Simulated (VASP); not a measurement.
Runs of VASP 6.6.1 on GaIr. The structure is that of space group Pm-3m (No. 221), or close to it. The cells are those of the table. 

```csv
task,cell,gap on the mesh (eV),pressure (GPa)
electric field gradients,"a = 3.004 Å, 2 atoms",none,(a)
single point,"a = 3.004 Å, 2 atoms",none,6.5
electric field gradients,"a = 2.900 Å, 2 atoms",none,44.2
single point,"a = 2.900 Å, 2 atoms",none,44.2
```

Alike in all rows: level r2SCAN; potentials or basis VASP PAW PBE potentials, release 64 (Ga_d, Ir); no spin polarisation; k mesh 12 × 12 × 12; cutoff (eV) 520; smearing fermi-dirac 0.05 eV.

**Question.** Estimate the missing entries.

**Answer.** (a) 6.6.

Caveats: the cell stands under pressure; the PAW data sets were made with another functional, which shifts forces and pressure a little; spin-orbit coupling is left out, which moves the levels of the heavy elements.

A k mesh can miss the band edges, and the runs leave out spin-orbit coupling on Ga, Ir.

A gap of «none» marks levels without a gap at the run's occupations.

Cost: 4 timed runs behind this (inputs of 2 atoms) took 67 s to 1.8 min of wall time each, on one MPI rank of Intel Xeon Platinum 8488C (Sapphire Rapids). Launch command: `mpirun -np 1 vasp_std > vasp.out`. The hosts were shared with other jobs, which can slow a run.
